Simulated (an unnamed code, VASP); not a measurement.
## BaAs2Pd2: VASP beside the unnamed code

Wanted: the spread between two codes on one cell, functional and k mesh. The cell is taken from a series of VASP runs on this material, whose earlier steps may have relaxed, scaled or displaced it; both programs get it as it stands.

Method: plane waves, with VASP 6.6.1 beside it; relaxation of cell and atoms at PBE, in the unnamed code.

## 1. The structure

Symmetry: I4/mmm, No. 139, tetragonal system. Conventional cell: a = 4.531 Å, b = 4.531 Å, c = 10.671 Å, α = 90.00°, β = 90.00°, γ = 90.00°. Ba has 8 Pd at 3.50 Å and 10 As at 3.50 to 3.92 Å nearest. Nearest to Pd lie 4 As at 2.59 Å and 4 Pd at 3.20 Å and 4 Ba at 3.50 Å. Nearest to As lie 4 Pd at 2.59 Å and 1 As at 2.83 Å and 5 Ba at 3.50 to 3.92 Å. Farther neighbours are not listed.

## 2. The unnamed code: relaxation of cell and atoms, PBE

The unnamed code runs on its default PAW (the set named soft_2) files.

The relaxed volume is the usual yardstick between codes: its relative difference is about their pressure difference at one cell divided by the bulk modulus.

The input, input.yaml:

```yaml
crystal:
  lattice:
    - [-2.265294132, 2.265294132, 5.3353765615]
    - [2.265294132, -2.265294132, 5.3353765615]
    - [2.265294132, 2.265294132, -5.3353765615]
  atoms:
    - { symbol: Ba, position: [0.0, 0.0, 0.0] }
    - { symbol: Pd, position: [0.75, 0.25, 0.5] }
    - { symbol: Pd, position: [0.25, 0.75, 0.5] }
    - { symbol: As, position: [0.3675403671, 0.3675403671, 0.0] }
    - { symbol: As, position: [0.6324596329, 0.6324596329, 0.0] }
hamiltonian:
  xc: pbe
  pseudopotentials: { kind: paw }
kpoints:
  mp_grid: { grid: [10, 10, 10] }
scf:
  occupations: { method: methfessel_paxton, width: 0.15 }
relax:
  f_tol: 0.01
  max_steps: 60
  cell: { stress_tol: 0.05 }
output:
  forces: true
  stress: true
  write_density: true
  write_potential: true
  elf: true
  volumetric_format: npy
```

Run with:

```bash
> dft run input.yaml --threads 4 --pin off --max-ram 9216MiB --backend cpu --events-out ev --progress --plain --runs-dir out
```

Numbers of over 12 decimals in the logs are rounded to 6 here.

What it wrote:

```text
Engine: dft, aarch64-unknown-linux-gnu
Pseudopotentials: kind: paw
Pseudopotential: Ba, paw, valence charge 10, recommended cutoff 420 eV (normal), Ba.paw
Pseudopotential: Pd, paw, valence charge 18, recommended cutoff 420 eV (normal), Pd.paw
Pseudopotential: As, paw, valence charge 15, recommended cutoff 420 eV (normal), As.paw
Functional definition: PBE
  parameter kappa = 0.804
  parameter beta = 0.066725
  exchange = pbe_x(kappa = kappa, mu = beta*pi^2/3)
  correlation = pbe_c(beta = beta)
Crystal: 5 atoms, lattice volume = 109.515 Å³
Basis set: ecut = 420 eV, 2137 PW (Γ), exchange–correlation on 90×90×90 points (8 copies of the dense FFT grid, shifted against one another)
Bands: 46, of which v1, the nominal top of the filled ones, is band 38 counted from 1 (37 counted from 0)
Symmetry: 16 space group operations
Space group: I4/mmm (ITA 139), of the structure as read, at distance tolerance 4.8e-5 Å
k-points: 102 of 1000
Non-local potential: Ba, projectors of the file, l = 0: 3, l = 1: 2, l = 2: 2, l = 3: 2
Non-local potential: Pd, projectors of the file, l = 0: 2, l = 1: 2, l = 2: 2, l = 3: 1
Non-local potential: As, projectors of the file, l = 0: 2, l = 1: 2, l = 2: 3, l = 3: 1
PAW form: soft (Blöchl's): semilocal exchange-correlation on the pseudo side does not see the compensation charge
PAW one-centre angular grid: Ba, 194 points (default); XC on 64 Gauss nodes
PAW one-centre angular grid: Pd, 590 points (default); XC on 64 Gauss nodes
PAW one-centre angular grid: As, 590 points (default); XC on 64 Gauss nodes
Initial density: superposition of atomic densities (neutral atoms: chi_scale 0, normalization atom), corrected by the library's trained network
Initial wavefunctions: pseudopotential atomic-orbital guess
Functional: x = pbe(κ = 0.804, μ = 0.219515), c = pbe(β = 0.066725)
SCF iter   1: F=—  HF=-29611.317514 eV  |F-HF|=—  |Δ(HF+E_count)|=         —  Δρ=3.70e-3  dr2=3.01e-2  ethr=1.77e-3  ⟨swp⟩=7.7  Hψ=19141  notcnv=0  defer=13
preconditioner: auto → Kerker (q_TF=auto, 2.567 Å⁻¹)  [metal: Δε(μ)=0.013 eV  Ē_g=8.716 eV  σ=0.150 eV  W_gap=0.07  n_scr=32 (ndim 8)  ℏωp=21.9 eV  f_vac=0.003  D(μ)=1.82/eV (n_scr^D=10)]
SCF iter   2: F=—  HF=-29611.315772 eV  |F-HF|=—  |Δ(HF+E_count)|=   1.74e-3  S|Δr|=    0.00e0  Δρ=1.66e-3  dr2=6.30e-3  ethr=3.96e-5  ⟨swp⟩=2.0  Hψ=6621  notcnv=0  defer=14
SCF iter   3: F=—  HF=-29611.314911 eV  |F-HF|=—  |Δ(HF+E_count)|=   8.61e-4  S|Δr|=    0.00e0  Δρ=5.47e-4  dr2=9.29e-4  ethr=8.29e-6  ⟨swp⟩=2.0  Hψ=6421  notcnv=0  defer=14
SCF iter   4: F=—  HF=-29611.314749 eV  |F-HF|=—  |Δ(HF+E_count)|=   1.62e-4  S|Δr|=    0.00e0  Δρ=1.43e-4  dr2=3.77e-5  ethr=1.22e-6  ⟨swp⟩=2.0  Hψ=6374  notcnv=0  defer=14
SCF iter   5: F=—  HF=-29611.314808 eV  |F-HF|=—  |Δ(HF+E_count)|=   5.92e-5  S|Δr|=    0.00e0  Δρ=5.60e-5  dr2=8.83e-6  ethr=4.96e-8  ⟨swp⟩=2.0  Hψ=8233  notcnv=0  defer=14
SCF iter   6: F=—  HF=-29611.314804 eV  |F-HF|=—  |Δ(HF+E_count)|=   3.35e-6  S|Δr|=    0.00e0  Δρ=2.55e-5  dr2=2.09e-6  ethr=1.16e-8  ⟨swp⟩=2.0  Hψ=7623  notcnv=0  defer=14
SCF iter   7: F=—  HF=-29611.314804 eV  |F-HF|=—  |Δ(HF+E_count)|=   3.01e-7  S|Δr|=    0.00e0  Δρ=6.99e-6  dr2=1.61e-7  ethr=2.75e-9  ⟨swp⟩=2.0  Hψ=7139  notcnv=0  defer=14
SCF iter   8: F=-29611.314804 eV  HF=-29611.314804 eV  |F-HF|=8.09e-9  |Δ(HF+E_count)|=   3.48e-8  S|Δr|=    0.00e0  Δρ=2.53e-6  dr2=1.64e-8  ethr=1.32e-10  ⟨swp⟩=8.5  Hψ=29686  notcnv=0
SCF 1 converged in 8 iterations: F = -29611.314804 eV  dr2 = 1.64e-8
  greatest PAW one-centre occupation: 0.999 electrons in one spin orbital (limit 2), on the As atom at site 4 (counted from 0), in its partial waves of l = 2
relax step   1: F+E_penalty+E_count = -29611.31480415 eV  Δ(F+E_penalty+E_count) = +0.000e0 eV  max|allowed force component| = 2.248e-2 eV/Å  Δτ_max = 0.0000 Å  P = -0.396 GPa  Ω = 109.515 Å³  (8 SCF iters, dr2 threshold 1.00e-7 eV, accepted)
[...]
relax step   2: F+E_penalty+E_count = -29611.31613657 eV  Δ(F+E_penalty+E_count) = -1.332e-3 eV  max|allowed force component| = 2.561e-2 eV/Å  Δτ_max = 0.0080 Å  P = +0.145 GPa  Ω = 108.605 Å³  energy of the carried Pulay correction = +1.634e-4 eV  (6 SCF iters, dr2 threshold 5.00e-7 eV, accepted)
[...]
relax step   3: F+E_penalty+E_count = -29611.31631954 eV  Δ(F+E_penalty+E_count) = -1.830e-4 eV  max|allowed force component| = 1.482e-2 eV/Å  Δτ_max = 0.0014 Å  P = +0.050 GPa  Ω = 108.685 Å³  energy of the carried Pulay correction = +1.489e-4 eV  (5 SCF iters, dr2 threshold 1.00e-7 eV, accepted)
[...]
relax step   4: F+E_penalty+E_count = -29611.31641665 eV  Δ(F+E_penalty+E_count) = -9.710e-5 eV  max|allowed force component| = 6.146e-4 eV/Å  Δτ_max = 0.0032 Å  P = -0.004 GPa  Ω = 108.668 Å³  energy of the carried Pulay correction = +1.520e-4 eV  (6 SCF iters, dr2 threshold 1.66e-8 eV, accepted)
[...]
relax step   5: F+E_penalty+E_count = -29611.31626190 eV  Δ(F+E_penalty+E_count) = +1.547e-4 eV  max|allowed force component| = 6.149e-4 eV/Å  Δτ_max = 0.0000 Å  P = -0.003 GPa  Ω = 108.668 Å³  stress off target by 3.53e-3 GPa  SCF on the basis re-selected at this cell (its energy is not comparable with the rows above)  (6 SCF iters)
basis re-selected at this cell: Δ(F+E_penalty+E_count) = +1.547e-4 eV, ΔP = +0.001 GPa vs the last step (what re-selecting the basis moved, of the pressure what is left beyond the Pulay correction that the steps carried, after the strain that the cell walked since its last selection, with what the two solves' SCF thresholds leave and, on support functions, any second-order correction that the steps lacked; it is no m [...]
SCF converged after 6 iterations
Stability not checked: this state was not tested for a lower state beside it, because cold or Methfessel-Paxton smearing, or corrected tetrahedra, fill the levels in a way that the test cannot read (fill_not_monotonic; see scf.lower_state_search)
Free energy (F): -29611.316262 eV
Harris-Foulkes:  -29611.316262 eV  (|F-HF|=1.09e-11)
Internal energy: -29611.318831 eV  (E = F + TS)
E sigma→0 (E₀):  -29611.316904 eV
Entropy (-TS):   0.002569 eV (0.514 meV/atom)
Fermi energy:    13.138458 eV
--- Per-component energies (eV) ---
  E_band       = -909.721211
  E_kinetic    = 1405.145270
  E_local      = -9304.051062  (includes V_loc(G=0)·N_el)
  E_nonlocal   = -847.459658
  E_hartree    = 4395.585948
  E_xc         = -665.087728
  E_vxc        = -719.162224  (∫ρ·V_xc dr)
  E_paw        = -16399.625104  (= ΣΔE_a)
  E_vpaw       = -235.365818  (= ΣTr[D̂ρ^β])
  E_aug_tail   = 0.000440  (compensation charges beyond the density's cutoff)
  E_ewald      = -8195.826936
  E_smearing   = 0.002569  (= −TS)
  E_closure    = 0.000000  (closes the sum)
  Σ components = -29611.316262   (vs F -29611.316262, Δ=0.00e0)
--- Forces (eV/Å), atoms counted from 1 ---
  atom   1  Ba     0.00000000     0.00000000     0.00000000
  atom   2  Pd     0.00000000     0.00000000     0.00000000
  atom   3  Pd     0.00000000    -0.00000000     0.00000000
  atom   4  As    -0.00000000     0.00000000    -0.00061492
  atom   5  As    -0.00000000     0.00000000     0.00061492
  max |Σ_I F_I| component: 5.20e-18 eV/Å
--- Stress (GPa, compression-positive) ---
       -0.001993       0.000000       0.000000
        0.000000      -0.001993       0.000000
        0.000000       0.000000      -0.003532
  P = ⅓ Tr σ = -0.0025 GPa (-0.025 kbar)
--- Band table (eV; the first three rows and the last of 102) ---
  k-point 0: bands = [... 34 lower, 11.6625, 11.6625, 11.8121, 13.8036, 13.8681, 13.8681, 15.5709, 16.3857, ... 4 higher]
  k-point 1: bands = [... 34 lower, 11.1416, 11.6905, 12.1339, 13.2131, 13.4143, 14.7730, 15.9668, 16.5888, ... 4 higher]
  k-point 2: bands = [... 34 lower, 10.8935, 11.7310, 12.2559, 12.8347, 12.9334, 15.9871, 16.1881, 16.2950, ... 4 higher]
  k-point 101: bands = [... 34 lower, 11.9496, 11.9496, 13.3710, 13.5010, 14.2569, 15.1931, 15.1931, 15.6732, ... 4 higher]
--- Relaxed structure (4 steps of the walk, 4 accepted, 1 SCFs on fresh bases) ---
  F+E_penalty+E_count = -29611.31626190 eV   max|allowed force component| = 6.149e-4 eV/Å   (the final SCF, on the basis selected at the relaxed cell)
  cell:  # Å, volume = 108.6683 Å³
    - [-2.263044, 2.263044, 5.304652]
    - [2.263044, -2.263044, 5.304652]
    - [2.263044, 2.263044, -5.304652]
  atoms:
    - { symbol: Ba, position: [0, 0, 0] }
    - { symbol: Pd, position: [0.75, 0.25, 0.5] }
    - { symbol: Pd, position: [0.25, 0.75, 0.5] }
    - { symbol: As, position: [0.368728, 0.368728, 0] }
    - { symbol: As, position: [0.631272, 0.631272, 0] }
```

Elapsed: 37 s, on 4 threads of Arm Neoverse V1, shared host; peak memory 0.77 GiB.

(Continued in part 2 of 2.)

[Lines on the potential files, build, host, timing and source positions are cut from VASP's logs without a mark.]

[Logs are printed without paths, hosts, clocks, repeated set-up lines and the standing remarks that a program may print on its own settings, such as how far it seeks lower states.]

[Hosts, paths, dates, database ids (printed as entryN), source tags and the programs' standing remarks are cut or masked in the printed files.]
